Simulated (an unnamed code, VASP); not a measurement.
# Cross-check of EuS between VASP and the unnamed code, part 2 of 2

Aim: how closely do two programs agree when they are given the same cell, functional and k mesh?

VASP 6.6.1 and the unnamed code.

So far: The structure; the unnamed code: band structure, LDA.

### Step 3. VASP: band structure, LDA

Level of this step: LDA, spin-polarised from a ferromagnetic start (one magnetic atom a cell); plane waves and PAW (Eu, S) (VASP).

The same cell, functional (in two slightly different forms), mesh and smearing now go to VASP, with its own data sets and cutoff.

Lines of VASP's logs that name or quote its potential files are left out.

Input file INCAR:

```
SYSTEM = EuS
PREC = Accurate
ENCUT = 400
EDIFF = 1E-06
NELM = 150
ISMEAR = 0
SIGMA = 0.03
LREAL = .FALSE.
ALGO = Normal
GGA = CA
NBANDS = 29
ISPIN = 2
MAGMOM = 7 0
LASPH = .TRUE.
LMAXMIX = 6
AMIX = 0.2
BMIX = 1E-04
AMIX_MAG = 0.8
BMIX_MAG = 1E-04
LORBIT = 11
LWAVE = .FALSE.
LCHARG = .FALSE.
KPAR = 4
```

Input file POSCAR:

```
EuS
1.0
    0.0000000000      2.8269759171      2.8269759171
    2.8269759171      0.0000000000      2.8269759171
    2.8269759171      2.8269759171      0.0000000000
Eu S
1 1
Direct
    0.0000000000      0.0000000000      0.0000000000
    0.5000000000      0.5000000000      0.5000000000
```

Input file KPOINTS:

```
Automatic mesh
0
Gamma
6 6 6
0 0 0
```

Input file KPOINTS_OPT:

```
Line mode
10
Line-mode
Reciprocal
  0.00000000   0.00000000   0.00000000 GAMMA
  0.50000000   0.00000000   0.50000000 X

  0.50000000   0.00000000   0.50000000 X
  0.50000000   0.25000000   0.75000000 W

  0.50000000   0.25000000   0.75000000 W
  0.37500000   0.37500000   0.75000000 K

  0.37500000   0.37500000   0.75000000 K
  0.00000000   0.00000000   0.00000000 GAMMA

  0.00000000   0.00000000   0.00000000 GAMMA
  0.50000000   0.50000000   0.50000000 L

  0.50000000   0.50000000   0.50000000 L
  0.62500000   0.25000000   0.62500000 U

  0.62500000   0.25000000   0.62500000 U
  0.50000000   0.25000000   0.75000000 W

  0.50000000   0.25000000   0.75000000 W
  0.50000000   0.50000000   0.50000000 L

  0.50000000   0.50000000   0.50000000 L
  0.37500000   0.37500000   0.75000000 K

  0.62500000   0.25000000   0.62500000 U
  0.50000000   0.00000000   0.50000000 X
```

PAW data sets: Eu and S (PBE family, release 64).

Launch:

```console
$ mpirun -np 4 vasp_std
```

Numbers of over 12 decimals in the logs are rounded to 6 here.

The program printed:

```text
[banner, memory and clock lines left out]
running    4 mpi-ranks, on    1 nodes
 distrk:  each k-point on    1 cores,    4 groups
 distr:  one band on    1 cores,    1 groups

 POSCAR found type information on POSCAR EuS
 POSCAR found :  2 types and       2 ions
|                                                                             |
|               ----> ADVICE to this user running VASP <----                  |
|                                                                             |
|     You enforced a specific xc type in the INCAR file but a different       |
|     [... a line on the potential file left out ...]
|     I HOPE YOU KNOW WHAT YOU ARE DOING!                                     |
|                                                                             |

 LDA part: xc-table for (Slater(with rela. corr.)+CA(PZ))
 , standard interpolation
 POSCAR, INCAR and KPOINTS ok, starting setup
 FFT: planning ... GRIDC
 FFT: planning ... GRID_SOFT
 FFT: planning ... GRID
 WAVECAR not read
 entering main loop
       N       E                     dE             d eps       ncg     rms          rms(c)
DAV:   1     0.125128318888E+03    0.12513E+03   -0.68994E+03  2725   0.264E+03
DAV:   2    -0.107741821694E+01   -0.12621E+03   -0.10960E+03  2549   0.313E+02
DAV:   3    -0.159131580369E+02   -0.14836E+02   -0.14368E+02  2422   0.728E+01
DAV:   4    -0.186470716733E+02   -0.27339E+01   -0.26976E+01  3469   0.191E+01
DAV:   5    -0.187090040424E+02   -0.61932E-01   -0.61891E-01  2714   0.446E+00    0.336E+01
DAV:   6    -0.207516192362E+02   -0.20426E+01   -0.10736E+00  2699   0.128E+01    0.225E+01
DAV:   7    -0.207436526649E+02    0.79666E-02   -0.81767E-01  2810   0.107E+01    0.157E+01
DAV:   8    -0.207339308611E+02    0.97218E-02   -0.18536E-01  2977   0.535E+00    0.125E+01
DAV:   9    -0.207548808055E+02   -0.20950E-01   -0.28972E-01  2963   0.571E+00    0.285E+00
DAV:  10    -0.207281182370E+02    0.26763E-01   -0.17696E-01  2534   0.483E+00    0.906E-01
DAV:  11    -0.207236648084E+02    0.44534E-02   -0.89228E-03  3249   0.992E-01    0.514E-01
DAV:  12    -0.207232210389E+02    0.44377E-03   -0.22171E-03  3328   0.418E-01    0.352E-01
DAV:  13    -0.207230824453E+02    0.13859E-03   -0.46136E-04  3460   0.218E-01    0.197E-01
DAV:  14    -0.207230615928E+02    0.20852E-04   -0.47904E-04  3040   0.243E-01    0.695E-02
DAV:  15    -0.207230579632E+02    0.36295E-05   -0.85727E-05  3412   0.903E-02    0.583E-02
DAV:  16    -0.207230586732E+02   -0.70997E-06   -0.34810E-06  2931   0.108E-02
   1 F= -.20723059E+02 E0= -.20722543E+02  d E =-.103167E-02  mag=     6.9152
 Start KPOINTS_OPT (optional k-point list driver)
k-point batch [1-16\100]
       N       E                     dE             ncg
DAV:   1     0.143262926589E+03   -0.78080E+04     2744
DAV:   2    -0.173228622396E+04   -0.18755E+04     2582
DAV:   3    -0.193503374298E+04   -0.20275E+03     2573
DAV:   4    -0.196042036367E+04   -0.25387E+02     3583
DAV:   5    -0.196120187252E+04   -0.78151E+00     2719
DAV:   6    -0.196124851383E+04   -0.46641E-01     3054
DAV:   7    -0.196125094157E+04   -0.24277E-02     2786
DAV:   8    -0.196125099454E+04   -0.52969E-04     2974
DAV:   9    -0.196125099705E+04   -0.25178E-05     2062
DAV:  10    -0.196125099732E+04   -0.26543E-06     1515
[...]
k-point batch [97-100\100]
       N       E                     dE             ncg
DAV:   1     0.825816271310E+04   -0.28273E+04      696
DAV:   2     0.782286236599E+04   -0.43530E+03      619
DAV:   3     0.777706424785E+04   -0.45798E+02      646
DAV:   4     0.777118421210E+04   -0.58800E+01      884
DAV:   5     0.777100278421E+04   -0.18143E+00      651
DAV:   6     0.777098750257E+04   -0.15282E-01      819
DAV:   7     0.777098713184E+04   -0.37073E-03      627
DAV:   8     0.777098711543E+04   -0.16408E-04      819
DAV:   9     0.777098711414E+04   -0.12866E-05      451
DAV:  10     0.777098711410E+04   -0.44301E-07      355
```

OUTCAR, selected parts (step 3):

```text
ion  position               nearest neighbor table
   1  0.000  0.000  0.000-   2 2.83   2 2.83   2 2.83   2 2.83   2 2.83   2 2.83
   2  0.500  0.500  0.500-   1 2.83   1 2.83   1 2.83   1 2.83   1 2.83   1 2.83

  LATTYP: Found a face centered cubic cell.
 ALAT       =     5.6539518342

 Subroutine GETGRP returns: Found 48 space group operations
 (whereof 48 operations were pure point group operations)

The static configuration has the point symmetry O_h .

 Found     16 irreducible k-points:

   k-points           NKPTS =     16   k-points in BZ     NKDIM =     16   number of bands    NBANDS=     29

   dimension x,y,z NGX =    28 NGY =   28 NGZ =   28
   dimension x,y,z NGXF=    56 NGYF=   56 NGZF=   56

   ENCUT  =  400.0 eV  29.40 Ry    5.42 a.u.   6.52  6.52  6.52*2*pi/ulx,y,z

   NELECT =      23.0000    total number of electrons

 k-points in reciprocal lattice and weights: Automatic mesh
   0.00000000  0.00000000  0.00000000       0.005
   0.16666667  0.00000000  0.00000000       0.037
   0.33333333  0.00000000  0.00000000       0.037
   0.50000000  0.00000000  0.00000000       0.019
   0.16666667  0.16666667  0.00000000       0.028
   0.33333333  0.16666667  0.00000000       0.111
   0.50000000  0.16666667  0.00000000       0.111
  -0.33333333  0.16666667  0.00000000       0.111
  -0.16666667  0.16666667  0.00000000       0.056
[...]
-0.33333333  0.33333333  0.16666667       0.111
  -0.33333333  0.50000000  0.16666667       0.056

 average (electrostatic) potential at core
       1 -37.6708       2 -86.8481

 E-fermi :   4.9598

 spin component 1
 k-point     1 :       0.0000    0.0000    0.0000
  band No.  band energies     occupation
    ...
      8       2.1351      1.00000
      9       4.4824      1.00000
     10       4.7044      1.00000
     11       4.7044      1.00000
     12       4.7044      1.00000
     13       5.1826      0.00000
     14       5.1826      0.00000
     15       5.1826      0.00000
     16       5.8393      0.00000
     17       5.8393      0.00000
    ...

 k-point     2 :       0.1667    0.0000    0.0000
  band No.  band energies     occupation
    ...
     11       4.6288      1.00000
     12       4.7063      1.00000
     13       4.8051      1.00000
     14       4.8483      1.00000
     15       4.8483      1.00000
     16       6.2609      0.00000
     17       6.4595      0.00000
     18       6.4595      0.00000
     19       8.0621      0.00000
     20       8.1352      0.00000
    ...

 k-point     3 :       0.3333    0.0000    0.0000
  band No.  band energies     occupation
    ...
     11       4.5462      1.00000
     12       4.6702      1.00000
     13       4.6702      1.00000
     14       4.6974      1.00000
     15       4.7096      1.00000
     16       7.0547      0.00000
     17       7.8571      0.00000
     18       7.8571      0.00000
     19       9.6959      0.00000
     20      10.5503      0.00000
    ...

 k-point     4 :       0.5000    0.0000    0.0000
  band No.  band energies     occupation
    ...
     11       4.5199      1.00000
     12       4.6326      1.00000
     13       4.6326      1.00000
     14       4.6911      1.00000
     15       4.7109      1.00000
     16       8.4330      0.00000
     17       8.6782      0.00000
     18       9.0190      0.00000
     19       9.0190      0.00000
     20      12.3245      0.00000
    ...

 k-point     5 :       0.1667    0.1667    0.0000
  band No.  band energies     occupation
    ...
      9       4.4017      1.00000
     10       4.6288      1.00000
     11       4.6288      1.00000
     12       4.6617      1.00000
     13       4.7469      1.00000
     14       4.9720      0.28377
     15       4.9720      0.28376
     16       5.2562      0.00000
     17       7.1701      0.00000
     18       7.2376      0.00000
    ...

 k-point     6 :       0.3333    0.1667    0.0000
  band No.  band energies     occupation
    ...
     11       4.5794      1.00000
     12       4.6456      1.00000
     13       4.6544      1.00000
     14       4.7299      1.00000
     15       4.8096      1.00000
     16       5.6503      0.00000
     17       8.2117      0.00000
     18       8.2252      0.00000
     19       8.8787      0.00000
     20       8.8875      0.00000
    ...

  Total       -0.0439683     -0.0439683     -0.0439683      0.0000000     -0.0000000     -0.0000000
  in kB       -1.5590265     -1.5590265     -1.5590265      0.0000000     -0.0000000     -0.0000000
  external PRESSURE =      -1.5590265 kB  Pullay stress =       0.0000000 kB

  energy-cutoff  :      400.00
  volume of cell :       45.19
      direct lattice vectors                 reciprocal lattice vectors
     0.000000000  2.826975917  2.826975917    -0.176867442  0.176867442  0.176867442
     2.826975917  0.000000000  2.826975917     0.176867442 -0.176867442  0.176867442
     2.826975917  2.826975917  0.000000000     0.176867442  0.176867442 -0.176867442

 POSITION                                       TOTAL-FORCE (eV/Angst)
 -----------------------------------------------------------------------------------
      0.00000      0.00000      0.00000         0.000000      0.000000     -0.000000
      2.82698      2.82698      2.82698         0.000000      0.000000      0.000000
 -----------------------------------------------------------------------------------
    total drift:                               -0.000000      0.000000      0.000000

  FREE ENERGIE OF THE ION-ELECTRON SYSTEM (eV)
  ---------------------------------------------------
  free  energy   TOTEN  =       -20.7230586732 eV

  energy  without entropy=      -20.7220270072  energy(sigma->0) =      -20.72254284

 total charge
# of ion       s       p       d       f       tot
--------------------------------------------------
    1        2.028   5.700   0.441   6.577  14.747
    2        1.311   2.436   0.000   0.000   3.747
--------------------------------------------------
tot          3.339   8.136   0.441   6.577  18.493

 magnetization (x)
# of ion       s       p       d       f       tot
--------------------------------------------------
    1       -0.009  -0.083   0.111   6.526   6.545
    2       -0.007  -0.055   0.000   0.000  -0.062
--------------------------------------------------
tot         -0.016  -0.138   0.111   6.526   6.483

[... 6 further parts left out ...]
```

The cell holds one magnetic atom, so no antiferromagnetic order fits into it. Without U or exact exchange the f electrons of Eu come out too delocalised, which can shrink the cell and pin f bands at the Fermi level. The PAW data sets were made with PBE, a small mismatch for LDA.

### Step 4. Differences

Known differences besides the PAW data sets themselves: the two LDA forms differ slightly; the cutoff is 420 eV in the unnamed code and 400 eV in VASP; the unnamed code makes its cores anew for this functional, VASP keeps those of its PBE data sets; site moments are counted in spheres of each program's own size. Total energies have different zeros and are not compared.

Compared:

```
          quantity  unnamed  VASP  difference
    pressure (GPa)    0.17  -0.16       +0.33
 total moment (μB)    6.92   6.92        0.00
moment on Eu1 (μB)    6.63   6.54       +0.09
 moment on S2 (μB)   -0.04  -0.06       +0.02
```

The unnamed code's pressure holds a Pulay correction of 0.06 GPa; VASP's holds none.

### Step 5. What came out

```
difference in moment on Eu1 (band structure, LDA) : 0.087 μB
```

In words: The difference in moment on Eu1 is 0.087 μB (band structure, LDA). 1 further run on this material is not shown. How closely two codes agree says nothing of how well the functional describes the real material.

[Lines on the potential files, build, host, timing and source positions are cut from VASP's logs without a mark.]

[Logs are printed without paths, hosts, clocks, repeated set-up lines and the standing remarks that a program may print on its own settings, such as how far it seeks lower states.]

[Hosts, paths, dates, database ids (printed as entryN), source tags and the programs' standing remarks are cut or masked in the printed files.]
